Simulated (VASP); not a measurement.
# CaHg (Pm-3m) in VASP: a series of runs

CaHg is run at these levels: r2SCAN; tasks: single point.

Program: VASP 6.6.1. These are calculated values, not measurements. Logs are shortened: lines on timing, memory, paths and dates and some standing lists are left out, and cuts for length are marked.

**1. The cell of the first run**

The structure is cubic, space group Pm-3m (No. 221). The conventional cell has a = 3.729 Å, b = 3.729 Å, c = 3.729 Å, α = 90.00°, β = 90.00°, γ = 90.00°. Ca (site symmetry m-3m) has 8 Hg at 3.23 Å and 6 Ca at 3.73 Å within 4.2 Å. Hg (site symmetry m-3m) has 8 Ca at 3.23 Å and 6 Hg at 3.73 Å within 4.2 Å.

**2. Single point, r2SCAN**

Input file POSCAR:

```
CaHg
1.0
    3.7294552139      0.0000000000      0.0000000000
    0.0000000000      3.7294552139      0.0000000000
    0.0000000000      0.0000000000      3.7294552139
Ca Hg
1 1
Direct
    0.0000000000      0.0000000000      0.0000000000
    0.5000000000      0.5000000000      0.5000000000
```

Input file INCAR.step1:

```
PREC = Accurate ; ENCUT = 520
ISMEAR = 1 ; SIGMA = 0.1
LREAL = F ; LASPH = T
NELM = 60 ; NBANDS = 18
GGA = PE ; ALGO = Normal
EDIFF = 1E-4 ; LWAVE = T
LCHARG = F
```

Input file INCAR.step2:

```
PREC = Accurate ; ENCUT = 520
EDIFF = 1E-7 ; ISMEAR = 1
SIGMA = 0.1 ; LREAL = F
LASPH = T ; NELM = 60
ALGO = Normal ; ISIF = 2
LWAVE = F ; LCHARG = T
METAGGA = R2SCAN ; LMIXTAU = T
LELF = T ; LVHAR = T
NBANDS = 18 ; ISTART = 1
```

Input file KPOINTS:

```
Automatic mesh
0
Gamma
  6 6 6
```

Potentials or basis: VASP PAW PBE potentials, release 64 (Ca_sv, Hg).

Command:

```
> cat potpaw_PBE.64/Ca_sv/POTCAR potpaw_PBE.64/Hg/POTCAR > POTCAR
> cp INCAR.step1 INCAR
> mpirun -np 1 vasp_std > vasp.out
> cp INCAR.step2 INCAR
> mpirun -np 1 vasp_std > vasp.out
```

OUTCAR:

```text
PREC = Accurate
   ENCUT = 520
   EDIFF = 1E-7
   ISMEAR = 1
   LREAL = F
   LASPH = T
   NELM = 60
   ISIF = 2
   METAGGA = R2SCAN
   ISTART = 1

 ion  position               nearest neighbor table
   1  0.000  0.000  0.000-   2 3.23   2 3.23   2 3.23   2 3.23   2 3.23   2 3.23   2 3.23   2 3.23

   2  0.500  0.500  0.500-   1 3.23   1 3.23   1 3.23   1 3.23   1 3.23   1 3.23   1 3.23   1 3.23

  LATTYP: Found a simple cubic cell.
 ALAT       =     3.7294552139

  Lattice vectors:

 A1 = (   3.7294552139,   0.0000000000,   0.0000000000)
 A2 = (   0.0000000000,   3.7294552139,   0.0000000000)
 A3 = (   0.0000000000,   0.0000000000,   3.7294552139)

Analysis of symmetry for initial positions (statically):
=====================================================================
 Subroutine PRICEL returns:
 Original cell was already a primitive cell.

 Routine SETGRP: Setting up the symmetry group for a
 simple cubic supercell.

 Subroutine GETGRP returns: Found 48 space group operations
 (whereof 48 operations were pure point group operations)
 out of a pool of 48 trial point group operations.

The static configuration has the point symmetry O_h .

Analysis of symmetry for dynamics (positions and initial velocities):
=====================================================================
 Subroutine PRICEL returns:
 Original cell was already a primitive cell.

 Routine SETGRP: Setting up the symmetry group for a
 simple cubic supercell.

 Subroutine GETGRP returns: Found 48 space group operations
 (whereof 48 operations were pure point group operations)
 out of a pool of 48 trial point group operations.

The dynamic configuration has the point symmetry O_h .

 Subroutine INISYM returns: Found 48 space group operations
 (whereof 48 operations are pure point group operations),
 and found     1 'primitive' translations

----------------------------------------------------------------------------------------

                                     Primitive cell

  volume of cell :      51.8724

  direct lattice vectors                    reciprocal lattice vectors
     3.729455214  0.000000000  0.000000000     0.268135677  0.000000000  0.000000000
     0.000000000  3.729455214  0.000000000     0.000000000  0.268135677  0.000000000
     0.000000000  0.000000000  3.729455214     0.000000000  0.000000000  0.268135677

  length of vectors
     3.729455214  3.729455214  3.729455214     0.268135677  0.268135677  0.268135677

  position of ions in fractional coordinates (direct lattice)
     0.000000000  0.000000000  0.000000000
     0.500000000  0.500000000  0.500000000

  ion indices of the primitive-cell ions
   primitive index   ion index
                 1           1
                 2           2

----------------------------------------------------------------------------------------

 KPOINTS: Automatic mesh

Automatic generation of k-mesh.
 Grid dimensions read from file:
 generate k-points for:    6    6    6

 Generating k-lattice:

  Cartesian coordinates                     Fractional coordinates (reciprocal lattice)
     0.044689280  0.000000000  0.000000000     0.166666667  0.000000000  0.000000000
     0.000000000  0.044689280  0.000000000     0.000000000  0.166666667  0.000000000
     0.000000000  0.000000000  0.044689280     0.000000000  0.000000000  0.166666667

  Length of vectors
     0.044689280  0.044689280  0.044689280

  Shift w.r.t. Gamma in fractional coordinates (k-lattice)
     0.000000000  0.000000000  0.000000000

 Subroutine IBZKPT returns following result:
 ===========================================

 Found     20 irreducible k-points:

 Following reciprocal coordinates:
            Coordinates               Weight
  0.000000  0.000000  0.000000      1.000000
  0.166667  0.000000  0.000000      6.000000
  0.333333  0.000000  0.000000      6.000000
  0.500000  0.000000  0.000000      3.000000
  0.166667  0.166667  0.000000     12.000000
  0.333333  0.166667  0.000000     24.000000
[... 12 lines left out ...]
  0.500000  0.500000  0.333333      6.000000
  0.500000  0.500000  0.500000      1.000000
   k-points           NKPTS =     20   k-points in BZ     NKDIM =     20   number of bands    NBANDS=     18
   number of dos      NEDOS =    301   number of ions     NIONS =      2
   total plane-waves  NPLWV =  21952
   dimension x,y,z NGX =    28 NGY =   28 NGZ =   28
   dimension x,y,z NGXF=    56 NGYF=   56 NGZF=   56
   ions per type =               1   1
   NGX,Y,Z   is equivalent  to a cutoff of  12.48, 12.48, 12.48 a.u.
   NGXF,Y,Z  is equivalent  to a cutoff of  24.96, 24.96, 24.96 a.u.
 SYSTEM =  unknown system
   PREC   = accura    normal or accurate (medium, high low for compatibility)
   ISTART =      1    job   : 0-new  1-cont  2-samecut
   ICHARG =      0    charge: 1-file 2-atom 10-const
   ISPIN  =      1    spin polarized calculation?
   LNONCOLLINEAR =      F non collinear calculations
   LSORBIT =      F    spin-orbit coupling
   LASPH  =      T    aspherical Exc in radial PAW
   ENCUT  =  520.0 eV  38.22 Ry    6.18 a.u.   6.93  6.93  6.93*2*pi/ulx,y,z
   NELM   =     60;   NELMIN=  2; NELMDL=  0     # of ELM steps
   EDIFF  = 0.1E-06   stopping-criterion for ELM
   LREAL  =      F    real-space projection
   EDIFFG = 0.1E-05   stopping-criterion for IOM
   NSW    =      0    number of steps for IOM
   IBRION =     -1    ionic relax: 0-MD 1-quasi-New 2-CG
   NFREE  =      0    steps in history (QN), initial steepest desc. (CG)
   ISIF   =      2    stress and relaxation
   ISYM   =      2    0-nonsym 1-usesym 2-fastsym
   POTIM  = 0.5000    time-step for ionic-motion
   TEBEG  =    0.0;   TEEND  =   0.0 temperature during run
   PSTRESS=    0.0 pullay stress
   NELECT =      22.0000    total number of electrons
   NUPDOWN=      -1.0000    fix difference up-down
   EMIN   =  10.00;   EMAX   =-10.00  energy-range for DOS
   EFERMI =   0.00;   METHOD = LEGACY
   ISMEAR =     1;   SIGMA  =   0.10  broadening in eV -4-tet -1-fermi 0-gaus
   EFERMI_NEDOS =   21; number of points for ismear=-14 and -15
   IALGO  =     38    algorithm
   IMIX   =      4    mixing-type and parameters
     AMIX     =   0.40;   BMIX     =  1.00
     AMIX_MAG =   1.60;   BMIX_MAG =  1.00
  volume/ion in A,a.u.               =      25.94       175.03
  Fermi-wavevector in a.u.,A,eV,Ry     =   1.229996  2.324355 20.584117  1.512890
  Thomas-Fermi vector in A             =   2.364862
   LORBIT       =      0    0 simple, 1 ext, 2 COOP (PROOUT), +10 PAW based schemes
   METAGGA = R2SCAN    functional components
   LHFCALC =     F    Hartree Fock is set to
   AEXX    =    0.0000 exact exchange contribution
   IVDW    =     0    specifies the selected vdW correction
   LEPSILON=     F    determine dielectric tensor
   LRPA    =     F    only Hartree local field effects (RPA)
 non-spin polarized calculation
 Methfessel and Paxton  Order N= 1 SIGMA  =   0.10
  energy-cutoff  :      520.00
  volume of cell :       51.87
 maximum number of plane-waves:      1412
 NGX is ok and might be reduce to    28
   NGX = 13   NGY = 13   NGZ = 13

 number of electron      21.9999997 magnetization

 Free energy of the ion-electron system (eV)
  ---------------------------------------------------
  ext. energy  EPLUGINS =         0.00000000
  ---------------------------------------------------
  free energy    TOTEN  =       -57.54334119 eV

  energy without entropy =      -57.53878532  energy(sigma->0) =      -57.54182257

 E-fermi :   3.4100     XC(G=0): -10.5253

 val. band max:        3.3923268353   @ k =   0.5000   0.3333   0.3333
 cond. band min:       3.4254228472   @ k =   0.3333   0.3333   0.3333
 fundamental gap:      0.0330960118
 Fermi energy:         3.4100347329

 k-point     1 :       0.0000    0.0000    0.0000
  band No.  band energies     occupation
      1     -39.6822      2.00000
      2     -19.7755      2.00000
      3     -19.7755      2.00000
      4     -19.7755      2.00000
      5      -4.5671      2.00000
      6      -4.5671      2.00000
[... 10 lines left out ...]
     17       8.2715      0.00000
     18       8.2715      0.00000

 k-point     2 :       0.1667    0.0000    0.0000
  band No.  band energies     occupation
      1     -39.6798      2.00000
      2     -19.8114      2.00000
      3     -19.7731      2.00000
      4     -19.7731      2.00000
      5      -4.5431      2.00000
      6      -4.4838      2.00000
[... 10 lines left out ...]
     17       9.7938      0.00000
     18       9.7938      0.00000

 k-point     3 :       0.3333    0.0000    0.0000
  band No.  band energies     occupation
      1     -39.6751      2.00000
      2     -19.8821      2.00000
      3     -19.7683      2.00000
      4     -19.7683      2.00000
      5      -4.4944      2.00000
      6      -4.3446      2.00000
[... 10 lines left out ...]
     17      11.7386      0.00000
     18      11.7386      0.00000

 k-point     4 :       0.5000    0.0000    0.0000
  band No.  band energies     occupation
      1     -39.6728      2.00000
      2     -19.9170      2.00000
      3     -19.7658      2.00000
      4     -19.7658      2.00000
      5      -4.4697      2.00000
      6      -4.2766      2.00000
[... 291 lines left out ...]
      4     -19.8493      2.00000
      5      -4.4133      2.00000
      6      -4.3440      2.00000
[... 10 lines left out ...]
     17       9.1981      0.00000
     18      11.2688      0.00000

 k-point    19 :       0.5000    0.5000    0.3333
  band No.  band energies     occupation
      1     -39.6576      2.00000
      2     -19.8807      2.00000
      3     -19.8807      2.00000
      4     -19.8463      2.00000
      5      -4.4325      2.00000
      6      -4.3523      2.00000
[... 10 lines left out ...]
     17       8.9438      0.00000
     18      10.0925      0.00000

 k-point    20 :       0.5000    0.5000    0.5000
  band No.  band energies     occupation
      1     -39.6554      2.00000
      2     -19.8775      2.00000
      3     -19.8775      2.00000
      4     -19.8775      2.00000
      5      -4.3938      2.00000
      6      -4.3938      2.00000
[... 10 lines left out ...]
     17       9.0782      0.00000
     18       9.0782      0.00000

------------------------ aborting loop because EDIFF is reached ----------------------------------------

  FORCE on cell =-STRESS in cart. coord.  units (eV):
  Direction    XX          YY          ZZ          XY          YZ          ZX
  --------------------------------------------------------------------------------------
  -------------------------------------------------------------------------------------
  Total        0.4808899      0.4808899      0.4808899      0.0000000      0.0000000     -0.0000000
  in kB       14.8532012     14.8532012     14.8532012      0.0000000      0.0000000     -0.0000000
  external PRESSURE =      14.8532012 kB  Pullay stress =       0.0000000 kB

 VOLUME and BASIS-vectors are now :
 -----------------------------------------------------------------------------
  energy-cutoff  :      520.00
  volume of cell :       51.87
      direct lattice vectors                 reciprocal lattice vectors
     3.729455214  0.000000000  0.000000000     0.268135677  0.000000000  0.000000000
     0.000000000  3.729455214  0.000000000     0.000000000  0.268135677  0.000000000
     0.000000000  0.000000000  3.729455214     0.000000000  0.000000000  0.268135677

 POSITION                                       TOTAL-FORCE (eV/Angst)
 -----------------------------------------------------------------------------------
      0.00000      0.00000      0.00000         0.000000      0.000000      0.000000
      1.86473      1.86473      1.86473         0.000000      0.000000      0.000000
 -----------------------------------------------------------------------------------
    total drift:                                0.000000      0.000000      0.000000

  FREE ENERGIE OF THE ION-ELECTRON SYSTEM (eV)
  ---------------------------------------------------
  free  energy   TOTEN  =       -57.5433411899 eV

  energy  without entropy=      -57.5387853183  energy(sigma->0) =      -57.54182257
```

It took 47 s on 1 thread of Intel Xeon Platinum 8488C (Sapphire Rapids), shared host; peak memory 0.17 GiB.

Results:

| Property | Result |
| --- | --- |
| Free energy | -57.5433 eV |
| Pressure | 1.5 GPa |
| Band gap on the k mesh | zero (bands 11 and 12 overlap by 2.90 eV) |

Caveat: the PAW data sets were made with another functional, which shifts forces and pressure a little; spin-orbit coupling is left out, which moves the levels of the heavy elements.

**3. Single point, r2SCAN**

This run uses another cell than the first one, of 26.47 Å³/atom.

Input file POSCAR:

```
CaHg
1.0
    3.7546550000      0.0000000000      0.0000000000
    0.0000000000      3.7546550000      0.0000000000
    0.0000000000      0.0000000000      3.7546550000
Ca Hg
1 1
Direct
    0.0000000000      0.0000000000      0.0000000000
    0.5000000000      0.5000000000      0.5000000000
```

Input file INCAR.step1:

```
  ALGO = Normal
  EDIFF = 1E-4
  ENCUT = 520
  GGA = PE
  ISMEAR = 1
  LASPH = True
  LCHARG = False
  LREAL = False
  LWAVE = True
  NBANDS = 18
  NELM = 80
  PREC = Accurate
  SIGMA = 0.1
```

Input file INCAR.step2:

```
  ALGO = Normal
  EDIFF = 1E-6
  ENCUT = 520
  ISIF = 2
  ISMEAR = 1
  ISTART = 1
  LASPH = True
  LCHARG = True
  LELF = True
  LMIXTAU = True
  LREAL = False
  LVHAR = True
  LWAVE = False
  METAGGA = R2SCAN
  NBANDS = 18
  NELM = 80
  PREC = Accurate
  SIGMA = 0.1
```

Input file KPOINTS:

```
k-points
0
Gamma
  6 6 6
```

Potentials or basis: VASP PAW PBE potentials, release 64 (Ca_sv, Hg).

Command:

```
> cat potpaw_PBE.64/Ca_sv/POTCAR potpaw_PBE.64/Hg/POTCAR > POTCAR
> cp INCAR.step1 INCAR
> mpirun -np 1 vasp_std > vasp.out
> cp INCAR.step2 INCAR
> mpirun -np 1 vasp_std > vasp.out
```

OUTCAR:

```text
EDIFF = 1E-6
   ENCUT = 520
   ISIF = 2
   ISMEAR = 1
   ISTART = 1
   LASPH = True
   LREAL = False
   METAGGA = R2SCAN
   NELM = 80
   PREC = Accurate

 ion  position               nearest neighbor table
   1  0.000  0.000  0.000-   2 3.25   2 3.25   2 3.25   2 3.25   2 3.25   2 3.25   2 3.25   2 3.25

   2  0.500  0.500  0.500-   1 3.25   1 3.25   1 3.25   1 3.25   1 3.25   1 3.25   1 3.25   1 3.25

  LATTYP: Found a simple cubic cell.
 ALAT       =     3.7546550000

[... 602 lines left out ...]

------------------------ aborting loop because EDIFF is reached ----------------------------------------

  FORCE on cell =-STRESS in cart. coord.  units (eV):
  Direction    XX          YY          ZZ          XY          YZ          ZX
  --------------------------------------------------------------------------------------
  -------------------------------------------------------------------------------------
  Total        0.2148055      0.2148055      0.2148055     -0.0000000     -0.0000000     -0.0000000
  in kB        6.5019839      6.5019839      6.5019839     -0.0000000     -0.0000000     -0.0000000
  external PRESSURE =       6.5019839 kB  Pullay stress =       0.0000000 kB

 VOLUME and BASIS-vectors are now :
 -----------------------------------------------------------------------------
  energy-cutoff  :      520.00
  volume of cell :       52.93
      direct lattice vectors                 reciprocal lattice vectors
     3.754655000  0.000000000  0.000000000     0.266336055  0.000000000  0.000000000
     0.000000000  3.754655000  0.000000000     0.000000000  0.266336055  0.000000000
     0.000000000  0.000000000  3.754655000     0.000000000  0.000000000  0.266336055

 POSITION                                       TOTAL-FORCE (eV/Angst)
 -----------------------------------------------------------------------------------
      0.00000      0.00000      0.00000         0.000000      0.000000      0.000000
      1.87733      1.87733      1.87733         0.000000      0.000000      0.000000
 -----------------------------------------------------------------------------------
    total drift:                                0.000000      0.000000      0.000000

  FREE ENERGIE OF THE ION-ELECTRON SYSTEM (eV)
  ---------------------------------------------------
  free  energy   TOTEN  =       -57.5508611725 eV

  energy  without entropy=      -57.5458744140  energy(sigma->0) =      -57.54919892
```

Wall time 47 s (1 thread of Intel Xeon Platinum 8488C (Sapphire Rapids), shared host); peak memory 0.17 GiB.

Results:

```
Free energy            : -57.5509 eV
Pressure               : 0.7 GPa
Band gap on the k mesh : zero (bands 11 and 12 overlap by 2.83 eV)
```

Levels at points of the mesh, in eV from the Fermi level:
```
           k point  band 9  band 10  band 11  band 12  band 13  band 14
(0.00, 0.00, 0.00)   -7.40    -7.40     2.06     2.06     4.64     4.64
(0.50, 0.00, 0.00)   -7.36    -5.22    -2.85     2.03     2.51     2.51
(0.50, 0.50, 0.00)   -7.08    -4.19    -0.55    -0.55     2.01     4.08
(0.50, 0.50, 0.50)   -7.07    -1.94    -0.77    -0.77    -0.77     5.45
```

Caveat: the PAW data sets were made with another functional, which shifts forces and pressure a little; spin-orbit coupling is left out, which moves the levels of the heavy elements.

(Part 1 of 2 ends here.)
